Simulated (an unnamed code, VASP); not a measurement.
# ZrS2 in two plane-wave programs, part 2 of 2

One calculation is typed for both programs; each brings its own data sets. How far apart do they land? The cell is taken from a series of runs on this material, whose earlier steps may have relaxed, scaled, displaced or heated it; both programs get it as it stands.

VASP 6.6.1 and the unnamed code.

So far: Starting point; VASP: relaxation of cell and atoms, LDA; the unnamed code: relaxation of cell and atoms, LDA; Differences; the unnamed code: zone-centre phonons, LDA.

### Step 6. VASP: zone-centre phonons, LDA

Level of this step: LDA; plane waves and PAW (Zr_sv, S) (VASP).

The same cell, functional (in two slightly different forms) and mesh now go to VASP, with its own data sets.

Input file INCAR:

```
SYSTEM = ZrS2
PREC = Accurate
ENCUT = 500
EDIFF = 1E-08
NELM = 120
ISMEAR = 0
SIGMA = 0.01
LREAL = .FALSE.
ALGO = Normal
GGA = CA
NBANDS = 18
LASPH = .TRUE.
LORBIT = 11
LWAVE = .FALSE.
LCHARG = .FALSE.
ISIF = 2
IBRION = 8
LEPSILON = .TRUE.
GGA_COMPAT = .FALSE.
EFERMI = MIDGAP
KPAR = 2
```

Input file POSCAR:

```
ZrS2
1.0
    3.5954345537      0.0000000000      0.0000000000
   -1.7977172769      3.1137376612      0.0000000000
    0.0000000000      0.0000000000      5.6525791705
Zr S
1 2
Direct
    0.0000000000      0.0000000000      0.0000000000
    0.6666666667      0.3333333333      0.7430502583
    0.3333333333      0.6666666667      0.2569497417
```

Input file KPOINTS:

```
Automatic mesh
0
Gamma
12 12 6
0 0 0
```

PAW data sets: Zr_sv and S (LDA family, release 64).

On the command line:

```bash
mpirun -np 2 vasp_std
```

What it wrote:

```text
[... set-up lines as in an earlier step ...]
 entering main loop
       N       E                     dE             d eps       ncg     rms          rms(c)
DAV:   1     0.161753544440E+03    0.16175E+03   -0.11946E+04  3600   0.121E+03
DAV:   2    -0.161916817721E+02   -0.17795E+03   -0.17444E+03  4652   0.287E+02
DAV:   3    -0.251374945395E+02   -0.89458E+01   -0.89086E+01  5918   0.594E+01
DAV:   4    -0.253290280826E+02   -0.19153E+00   -0.19137E+00  5170   0.773E+00
[...]
DAV:  13    -0.233983413139E+02    0.13721E-05   -0.58271E-06  4078   0.136E-02    0.754E-03
DAV:  14    -0.233983413192E+02   -0.53083E-08   -0.26661E-07  5418   0.291E-03    0.215E-03
DAV:  15    -0.233983413150E+02    0.42064E-08   -0.29099E-08  3808   0.104E-03
   1 F= -.23398341E+02 E0= -.23398341E+02  d E =0.000000E+00
 Linear response reoptimize wavefunctions to high precision
DAV:   1    -0.233983413160E+02   -0.97998E-09   -0.74966E-09  4454   0.520E-04
DAV:   2    -0.233983413160E+02   -0.27285E-10   -0.92845E-11  2322   0.693E-05
 Linear response G [H, r] |phi>, progress :
  Direction:   1
[...]
RMM:  15    -0.103656612022E+00   -0.48469E-08   -0.13695E-08 41836   0.152E-04    0.254E-06
 first order change of Fermi-energy  -0.13700E-04
 force on displaced ion       2 direction 1 :  -4.796  -0.000  -0.001
 Born effective charge ion    2 direction 1 :  -3.556  -0.000   0.000
 Linear response progress:
  Degree of freedom:   4/  4
       N       E                     dE             d eps       ncg     rms          rms(c)
RMM:   1    -0.136459566782E+00   -0.13646E+00   -0.12055E-01  9130   0.176E+00
RMM:   2    -0.122163441347E+00    0.14296E-01   -0.10617E-02  6912   0.519E-01    0.241E-01
RMM:   3    -0.122479736132E+00   -0.31629E-03   -0.12755E-03  7112   0.177E-01    0.142E-01
RMM:   4    -0.122740525089E+00   -0.26079E-03   -0.28408E-04  7659   0.699E-02    0.613E-02
[...]
RMM:  23    -0.122863960359E+00   -0.27622E-09   -0.33030E-07  6460   0.103E-04    0.316E-07
RMM:  24    -0.122863960004E+00    0.35574E-09   -0.28873E-07  6401   0.103E-04    0.153E-07
RMM:  25    -0.122863960277E+00   -0.27355E-09   -0.36835E-07  6362   0.103E-04    0.816E-08
 first order change of Fermi-energy  -0.17371E+00
 force on displaced ion       2 direction 3 :  -0.000   0.000  -9.791
 Born effective charge ion    2 direction 3 :  -0.000   0.000  -1.118
 Born effective charges drift removed
 Linear response finished
```

Parts of OUTCAR (step 6):

```text
  Total        0.0049820      0.0049820      0.0082725     -0.0000000      0.0000000      0.0000000
  in kB        0.1261340      0.1261340      0.2094429     -0.0000000      0.0000000      0.0000000
  external PRESSURE =       0.1539037 kB  Pullay stress =       0.0000000 kB

 POSITION                                       TOTAL-FORCE (eV/Angst)
 -----------------------------------------------------------------------------------
      0.00000      0.00000      0.00000        -0.000000      0.000000      0.000000
      1.79772      1.03791      4.20015        -0.000000      0.000000     -0.009750
     -0.00000      2.07583      1.45243         0.000000     -0.000000      0.009750
 -----------------------------------------------------------------------------------
    total drift:                                0.000000      0.000000      0.000000

 MACROSCOPIC STATIC DIELECTRIC TENSOR (including local field effects in DFT)
 ------------------------------------------------------
          13.398794    -0.000000     0.000000
          -0.000000    13.398794     0.000000
           0.000000     0.000000     7.514502
 ------------------------------------------------------

 MACROSCOPIC STATIC DIELECTRIC TENSOR IONIC CONTRIBUTION
 ------------------------------------------------------
          36.975436    -0.000000     0.000000
          -0.000000    36.975436     0.000000
           0.000000     0.000000     0.963080
 ------------------------------------------------------

[... 1 part as in an earlier step ...]

[... 1 further part left out ...]
```

The dielectric response converges more slowly with the mesh than energies do, so tensor and charges may still move on a finer one.

### Step 7. Comparison

What differs besides the data sets and the points named for the pairs above, as far as they apply: fixed occupations in the unnamed code, narrow Gaussian smearing in VASP; VASP's response is taken on the typed mesh, the unnamed code refines its own for the field response alone. Total energies have different zeros and are not compared.

The two programs side by side:

```csv
quantity,unnamed code,VASP,difference
ε∞ xx,13.17,13.40,-1.69 %
ε∞ yy,13.17,13.40,-1.69 %
ε∞ zz,7.49,7.51,-0.39 %
Born charge of Zr1 (mean of the diagonal) (e),5.44,5.48,-0.04
Born charge of S2 (mean of the diagonal) (e),-2.72,-2.74,+0.02
optical mode 1 to 2 (cm⁻¹),165.4,167.1,-1.01 %
optical mode 3 to 4 (cm⁻¹),255.3,255.3,+0.00 %
optical mode 5 (cm⁻¹),321.0,321.3,-0.10 %
optical mode 6 (cm⁻¹),326.3,327.0,-0.23 %
```

Modes are paired by rising frequency, not by their patterns, so a pair may set unlike modes beside each other; they are those without the splitting of longitudinal modes.

### Step 8. Results

```yaml
difference_in_edge_c_after_relaxation_in_the_typed_setting_relaxation_of_cell_and_atoms_lda: 0.051 %
r_m_s_difference_of_the_optical_zone_centre_modes_each_program_s_sorted_by_frequency_zone_centre_phonons_lda: 1.0 cm⁻¹
difference_in_eps_infinity_xx_zone_centre_phonons_lda: -1.7 %
```

**Reading.** The difference in edge c after relaxation, in the typed setting is 0.051 % (relaxation of cell and atoms, LDA), within the 1.2 % picked in this series as the mark of a large difference, as far as the stopping tolerances let one tell. Among the rows given in per cent, the largest difference of the zone-centre phonons, LDA pair is in ε∞ xx, -1.7 %. Such differences can come from data sets, numerical settings and the points named under the comparisons, not from the functional's error against experiment.

[Lines on the potential files, build, host, timing and source positions are cut from VASP's logs without a mark.]

[Logs are printed without paths, hosts, clocks, repeated set-up lines and the standing remarks that a program may print on its own settings, such as how far it seeks lower states.]

[Hosts, paths, dates, database ids (printed as entryN), source tags and the programs' standing remarks are cut or masked in the printed files.]

[VASP runs that did not converge can be left out without a line of their own.]
